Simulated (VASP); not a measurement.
# TiCuNi2 (I4/mmm) in VASP: single point with PBEsol

Aim: the single point of TiCuNi2 with PBEsol.

Everything below comes from runs of VASP 6.6.1. Logs are shortened: lines on timing, memory, paths and dates and some standing lists are left out, and cuts for length are marked.

### Step 1. The cell of the first run

The structure is tetragonal, space group I4/mmm (No. 139). The conventional cell has a = 3.698 Å, b = 3.698 Å, c = 7.197 Å, α = 90.00°, β = 90.00°, γ = 90.00°. Cu (site symmetry 4/mmm) has 8 Ni at 2.58 Å and 4 Ti at 2.61 Å within 3.4 Å. Within 3.4 Å of Ni (site symmetry -4m2) lie 4 Cu at 2.58 Å and 4 Ti at 2.58 Å and 4 Ni at 2.61 Å. Within 3.4 Å of Ti (site symmetry 4/mmm) lie 8 Ni at 2.58 Å and 4 Cu at 2.61 Å.

### Step 2. Single point, PBEsol, collinear spin, ferromagnetic start (12.30 Å³/atom)

File INCAR:

```
PREC     = Accurate       # precision mode
ENCUT    = 520            # plane-wave cutoff, eV
EDIFF    = 1E-6           # SCF threshold, eV
ISMEAR   = -1             # smearing method
SIGMA    = 0.05           # smearing width, eV
LREAL    = F              # projectors in reciprocal space
LASPH    = T              # aspherical terms in the spheres
NELM     = 150            # most SCF steps
ALGO     = Normal         # electronic algorithm
ISIF     = 2              # what is computed and relaxed
LWAVE    = F              # write WAVECAR
LCHARG   = F              # write CHGCAR
ISPIN    = 2              # spin polarisation
MAGMOM   = 0.6 1 1 1      # initial moments
LORBIT   = 11             # projections on sites
LMAXMIX  = 4              # l up to which the mixer works
GGA      = PS             # functional
NBANDS   = 34             # bands
```

File KPOINTS:

```
Automatic mesh
0
Gamma
  10 10 10
```

File POSCAR:

```
TiCuNi2
1.0
   -1.8489449638      1.8489449638      3.5983450078
    1.8489449638     -1.8489449638      3.5983450078
    1.8489449638      1.8489449638     -3.5983450078
Cu Ni Ti
1 2 1
Direct
    0.5000000000      0.5000000000      0.0000000000
    0.2500000000      0.7500000000      0.5000000000
    0.7500000000      0.2500000000      0.5000000000
    0.0000000000      0.0000000000      0.0000000000
```

Potentials or basis: VASP PAW PBE potentials, release 64 (Cu, Ni, Ti_sv).

Started as:

```
$ cat potpaw_PBE.64/Cu/POTCAR potpaw_PBE.64/Ni/POTCAR potpaw_PBE.64/Ti_sv/POTCAR > POTCAR
$ mpirun -np 1 vasp_std > vasp.out
```

OUTCAR:

```text
PREC = Accurate
   ENCUT = 520
   EDIFF = 1E-6
   ISMEAR = -1
   LREAL = F
   LASPH = T
   NELM = 150
   ISIF = 2
   ISPIN = 2
   LORBIT = 11
   GGA = PS

 ion  position               nearest neighbor table
   1  0.500  0.500  0.000-   2 2.58   3 2.58   2 2.58   3 2.58   2 2.58   3 2.58   2 2.58   3 2.58
                             4 2.61   4 2.61   4 2.61   4 2.61
   2  0.250  0.750  0.500-   4 2.58   1 2.58   4 2.58   1 2.58   1 2.58   4 2.58   1 2.58   4 2.58
                             3 2.61   3 2.61   3 2.61   3 2.61
   3  0.750  0.250  0.500-   1 2.58   4 2.58   1 2.58   4 2.58   1 2.58   4 2.58   1 2.58   4 2.58
                             2 2.61   2 2.61   2 2.61   2 2.61
   4  0.000  0.000  0.000-   3 2.58   2 2.58   3 2.58   2 2.58   2 2.58   3 2.58   2 2.58   3 2.58
                             1 2.61   1 2.61   1 2.61   1 2.61

  LATTYP: Found a body centered tetragonal cell.
 ALAT       =     3.6978899276
 C/A-ratio  =     1.9461612315

  Lattice vectors:

 A1 = (  -1.8489449638,   1.8489449638,   3.5983450078)
 A2 = (   1.8489449638,  -1.8489449638,   3.5983450078)
 A3 = (   1.8489449638,   1.8489449638,  -3.5983450078)

Analysis of symmetry for initial positions (statically):
=====================================================================
 Subroutine PRICEL returns:
 Original cell was already a primitive cell.

 Routine SETGRP: Setting up the symmetry group for a
 body centered tetragonal supercell.

 Subroutine GETGRP returns: Found 16 space group operations
 (whereof 16 operations were pure point group operations)
 out of a pool of 16 trial point group operations.

The static configuration has the point symmetry D_4h.

Analysis of symmetry for dynamics (positions and initial velocities):
=====================================================================
 Subroutine PRICEL returns:
 Original cell was already a primitive cell.

 Routine SETGRP: Setting up the symmetry group for a
 body centered tetragonal supercell.

 Subroutine GETGRP returns: Found 16 space group operations
 (whereof 16 operations were pure point group operations)
 out of a pool of 16 trial point group operations.

The dynamic configuration has the point symmetry D_4h.

Analysis of structural, dynamic, and magnetic symmetry:
=====================================================================
 Subroutine PRICEL returns:
 Original cell was already a primitive cell.

 Routine SETGRP: Setting up the symmetry group for a
 body centered tetragonal supercell.

 Subroutine GETGRP returns: Found 16 space group operations
 (whereof 16 operations were pure point group operations)
 out of a pool of 16 trial point group operations.

The overall configuration has the point symmetry D_4h.

 Subroutine INISYM returns: Found 16 space group operations
 (whereof 16 operations are pure point group operations),
 and found     1 'primitive' translations

----------------------------------------------------------------------------------------

                                     Primitive cell

  volume of cell :      49.2052

  direct lattice vectors                    reciprocal lattice vectors
    -1.848944964  1.848944964  3.598345008     0.000000000  0.270424491  0.138952768
     1.848944964 -1.848944964  3.598345008     0.270424491  0.000000000  0.138952768
     1.848944964  1.848944964 -3.598345008     0.270424491  0.270424491  0.000000000

  length of vectors
     4.448064945  4.448064945  4.448064945     0.304034993  0.304034993  0.382437982

  position of ions in fractional coordinates (direct lattice)
     0.500000000  0.500000000  0.000000000
     0.250000000  0.750000000  0.500000000
     0.750000000  0.250000000  0.500000000
     0.000000000  0.000000000  0.000000000

  ion indices of the primitive-cell ions
   primitive index   ion index
                 1           1
                 2           2
                 3           3
                 4           4

----------------------------------------------------------------------------------------

 KPOINTS: Automatic mesh

Automatic generation of k-mesh.
[... 23 lines left out ...]
  0.000000  0.000000  0.000000      1.000000
  0.100000 -0.000000  0.000000      8.000000
  0.200000 -0.000000  0.000000      8.000000
  0.300000  0.000000  0.000000      8.000000
  0.400000  0.000000 -0.000000      8.000000
  0.500000  0.000000  0.000000      4.000000
[... 16 lines left out ...]
  0.300000  0.300000  0.000000      8.000000
  0.400000  0.300000  0.000000     16.000000
 [... further k-points ...]
   k-points           NKPTS =    102   k-points in BZ     NKDIM =    102   number of bands    NBANDS=     34
   number of dos      NEDOS =    301   number of ions     NIONS =      4
   total plane-waves  NPLWV =  46656
   dimension x,y,z NGX =    36 NGY =   36 NGZ =   36
   dimension x,y,z NGXF=    72 NGYF=   72 NGZF=   72
   ions per type =               1   2   1
   NGX,Y,Z   is equivalent  to a cutoff of  13.45, 13.45, 13.45 a.u.
   NGXF,Y,Z  is equivalent  to a cutoff of  26.91, 26.91, 26.91 a.u.
 SYSTEM =  unknown system
   PREC   = accura    normal or accurate (medium, high low for compatibility)
   ISTART =      0    job   : 0-new  1-cont  2-samecut
   ICHARG =      2    charge: 1-file 2-atom 10-const
   ISPIN  =      2    spin polarized calculation?
   LNONCOLLINEAR =      F non collinear calculations
   LSORBIT =      F    spin-orbit coupling
   LASPH  =      T    aspherical Exc in radial PAW
   ENCUT  =  520.0 eV  38.22 Ry    6.18 a.u.   8.27  8.27  8.27*2*pi/ulx,y,z
   NELM   =    150;   NELMIN=  2; NELMDL= -5     # of ELM steps
   EDIFF  = 0.1E-05   stopping-criterion for ELM
   LREAL  =      F    real-space projection
   EDIFFG = 0.1E-04   stopping-criterion for IOM
   NSW    =      0    number of steps for IOM
   IBRION =     -1    ionic relax: 0-MD 1-quasi-New 2-CG
   NFREE  =      0    steps in history (QN), initial steepest desc. (CG)
   ISIF   =      2    stress and relaxation
   ISYM   =      2    0-nonsym 1-usesym 2-fastsym
   POTIM  = 0.5000    time-step for ionic-motion
   TEBEG  =    0.0;   TEEND  =   0.0 temperature during run
   PSTRESS=    0.0 pullay stress
   NELECT =      43.0000    total number of electrons
   NUPDOWN=      -1.0000    fix difference up-down
   EMIN   =  10.00;   EMAX   =-10.00  energy-range for DOS
   EFERMI =   0.00;   METHOD = LEGACY
   ISMEAR =    -1;   SIGMA  =   0.05  broadening in eV -4-tet -1-fermi 0-gaus
   EFERMI_NEDOS =   21; number of points for ismear=-14 and -15
   IALGO  =     38    algorithm
   IMIX   =      4    mixing-type and parameters
     AMIX     =   0.40;   BMIX     =  1.00
     AMIX_MAG =   1.60;   BMIX_MAG =  1.00
  volume/ion in A,a.u.               =      12.30        83.01
  Fermi-wavevector in a.u.,A,eV,Ry     =   1.565167  2.957737 33.330849  2.449748
  Thomas-Fermi vector in A             =   2.667683
   LORBIT       =     11    0 simple, 1 ext, 2 COOP (PROOUT), +10 PAW based schemes
   GGA     = PS    functional components
   LHFCALC =     F    Hartree Fock is set to
   AEXX    =    0.0000 exact exchange contribution
   IVDW    =     0    specifies the selected vdW correction
   LEPSILON=     F    determine dielectric tensor
   LRPA    =     F    only Hartree local field effects (RPA)
 spin polarized calculation
  energy-cutoff  :      520.00
  volume of cell :       49.21
 maximum number of plane-waves:      1346
 NGX is ok and might be reduce to    36
   NGX = 17   NGY = 17   NGZ = 17

 number of electron      42.9999994 magnetization       0.0004643

 number of electron      42.9999994 magnetization      -0.0000928

 Free energy of the ion-electron system (eV)
  ---------------------------------------------------
  ext. energy  EPLUGINS =         0.00000000
  ---------------------------------------------------
  free energy    TOTEN  =       -26.31925095 eV

  energy without entropy =      -26.30442361  energy(sigma->0) =      -26.31183728

 E-fermi :   8.8164     XC(G=0): -12.9165

 val. band max:        8.7974223581   @ k =  -0.2000  -0.4000   0.1000
 cond. band min:       8.8340670910   @ k =  -0.4000   0.5000   0.3000
 fundamental gap:      0.0366447329
 Fermi energy:         8.8163831702

 spin component 1

 k-point     1 :       0.0000    0.0000    0.0000
  band No.  band energies     occupation
      1     -48.0424      1.00000
      2     -24.4001      1.00000
      3     -24.4001      1.00000
      4     -24.3513      1.00000
      5       0.4078      1.00000
      6       4.3867      1.00000
[... 853 lines left out ...]
     32      19.4738      0.00000
     33      23.1139      0.00000

 [... further k-points ...]

 spin component 2

 k-point     1 :       0.0000    0.0000    0.0000
  band No.  band energies     occupation
      1     -48.0425      1.00000
      2     -24.4002      1.00000
      3     -24.4002      1.00000
      4     -24.3514      1.00000
      5       0.4078      1.00000
      6       4.3867      1.00000
[... 853 lines left out ...]
     32      19.4738      0.00000
     33      23.1139      0.00000

 [... further k-points ...]

 [bands above 33 left out]

------------------------ aborting loop because EDIFF is reached ----------------------------------------

  FORCE on cell =-STRESS in cart. coord.  units (eV):
  Direction    XX          YY          ZZ          XY          YZ          ZX
  --------------------------------------------------------------------------------------
  -------------------------------------------------------------------------------------
  Total       -2.8976175     -2.8976175     -3.1476936      0.0000000      0.0000000      0.0000000
  in kB      -94.3497774    -94.3497774   -102.4925436      0.0000000      0.0000000      0.0000000
  external PRESSURE =     -97.0640328 kB  Pullay stress =       0.0000000 kB

 VOLUME and BASIS-vectors are now :
 -----------------------------------------------------------------------------
  energy-cutoff  :      520.00
  volume of cell :       49.21
      direct lattice vectors                 reciprocal lattice vectors
    -1.848944964  1.848944964  3.598345008     0.000000000  0.270424491  0.138952768
     1.848944964 -1.848944964  3.598345008     0.270424491  0.000000000  0.138952768
     1.848944964  1.848944964 -3.598345008     0.270424491  0.270424491  0.000000000

 POSITION                                       TOTAL-FORCE (eV/Angst)
 -----------------------------------------------------------------------------------
      0.00000      0.00000      3.59835         0.000000      0.000000     -0.000000
      1.84894      0.00000      1.79917        -0.000000      0.000000     -0.000000
      0.00000      1.84894      1.79917         0.000000     -0.000000      0.000000
      0.00000      0.00000      0.00000         0.000000      0.000000     -0.000000
 -----------------------------------------------------------------------------------
    total drift:                               -0.000000      0.000000      0.000000

  FREE ENERGIE OF THE ION-ELECTRON SYSTEM (eV)
  ---------------------------------------------------
  free  energy   TOTEN  =       -26.3192509458 eV

  energy  without entropy=      -26.3044236082  energy(sigma->0) =      -26.31183728

 total charge

# of ion       s       p       d       tot
------------------------------------------
    1        0.512   0.444   9.109  10.065
    2        0.505   0.471   8.337   9.312
    3        0.505   0.471   8.337   9.312
    4        2.237   6.168   1.855  10.260
--------------------------------------------------
tot          3.760   7.553  27.637  38.950

 magnetization (x)

# of ion       s       p       d       tot
------------------------------------------
    1       -0.000  -0.000  -0.000  -0.000
    2        0.000  -0.000   0.000   0.000
    3        0.000  -0.000   0.000   0.000
    4        0.000  -0.000  -0.000  -0.000
--------------------------------------------------
tot          0.000  -0.000   0.000   0.000
```

Run time: 9.6 min. Hardware: 1 thread of Intel Xeon 8259CL, shared host; peak memory 0.43 GiB.

What came out:

| Quantity | Value |
| --- | --- |
| Free energy | -26.3193 eV |
| Pressure | -9.7 GPa |
| Net moment | 0.00 μB per cell |
| Valence electrons inside the program's atomic spheres | Cu 10.06; Ni 9.31; Ti 10.26 |

Levels at points of the mesh, in eV from the Fermi level:
Spin up:
```
           k point  band 18  band 19  band 20  band 21  band 22  band 23  band 24  band 25
(0.00, 0.00, 0.00)    -1.19    -0.86    -0.30     0.51     0.89     0.89     1.22     2.09
(0.50, 0.00, 0.00)    -1.64    -1.39    -1.14    -0.84    -0.32     0.55     1.60     1.86
(0.50, 0.50, 0.00)    -1.24    -1.19    -1.13    -0.20    -0.08     0.66     0.82     1.12
(0.50, 0.50, 0.50)    -1.31    -1.31    -0.75    -0.31     1.21     1.93     2.08     2.14
```
Spin down:
```csv
k point,band 17,band 18,band 19,band 20,band 21,band 22,band 23,band 24,band 25,band 26
"(0.00, 0.00, 0.00)",-1.60,-1.19,-0.86,-0.30,0.51,0.89,0.89,1.22,2.09,2.72
"(0.50, 0.00, 0.00)",-1.69,-1.64,-1.39,-1.14,-0.84,-0.32,0.55,1.60,1.86,2.22
"(0.50, 0.50, 0.00)",-1.42,-1.24,-1.19,-1.13,-0.20,-0.08,0.66,0.82,1.12,1.45
"(0.50, 0.50, 0.50)",-1.33,-1.31,-1.31,-0.75,-0.31,1.21,1.93,2.08,2.14,2.14
```

Caveat: the cell stands under tension; the PAW data sets were made with another functional, which shifts forces and pressure a little.
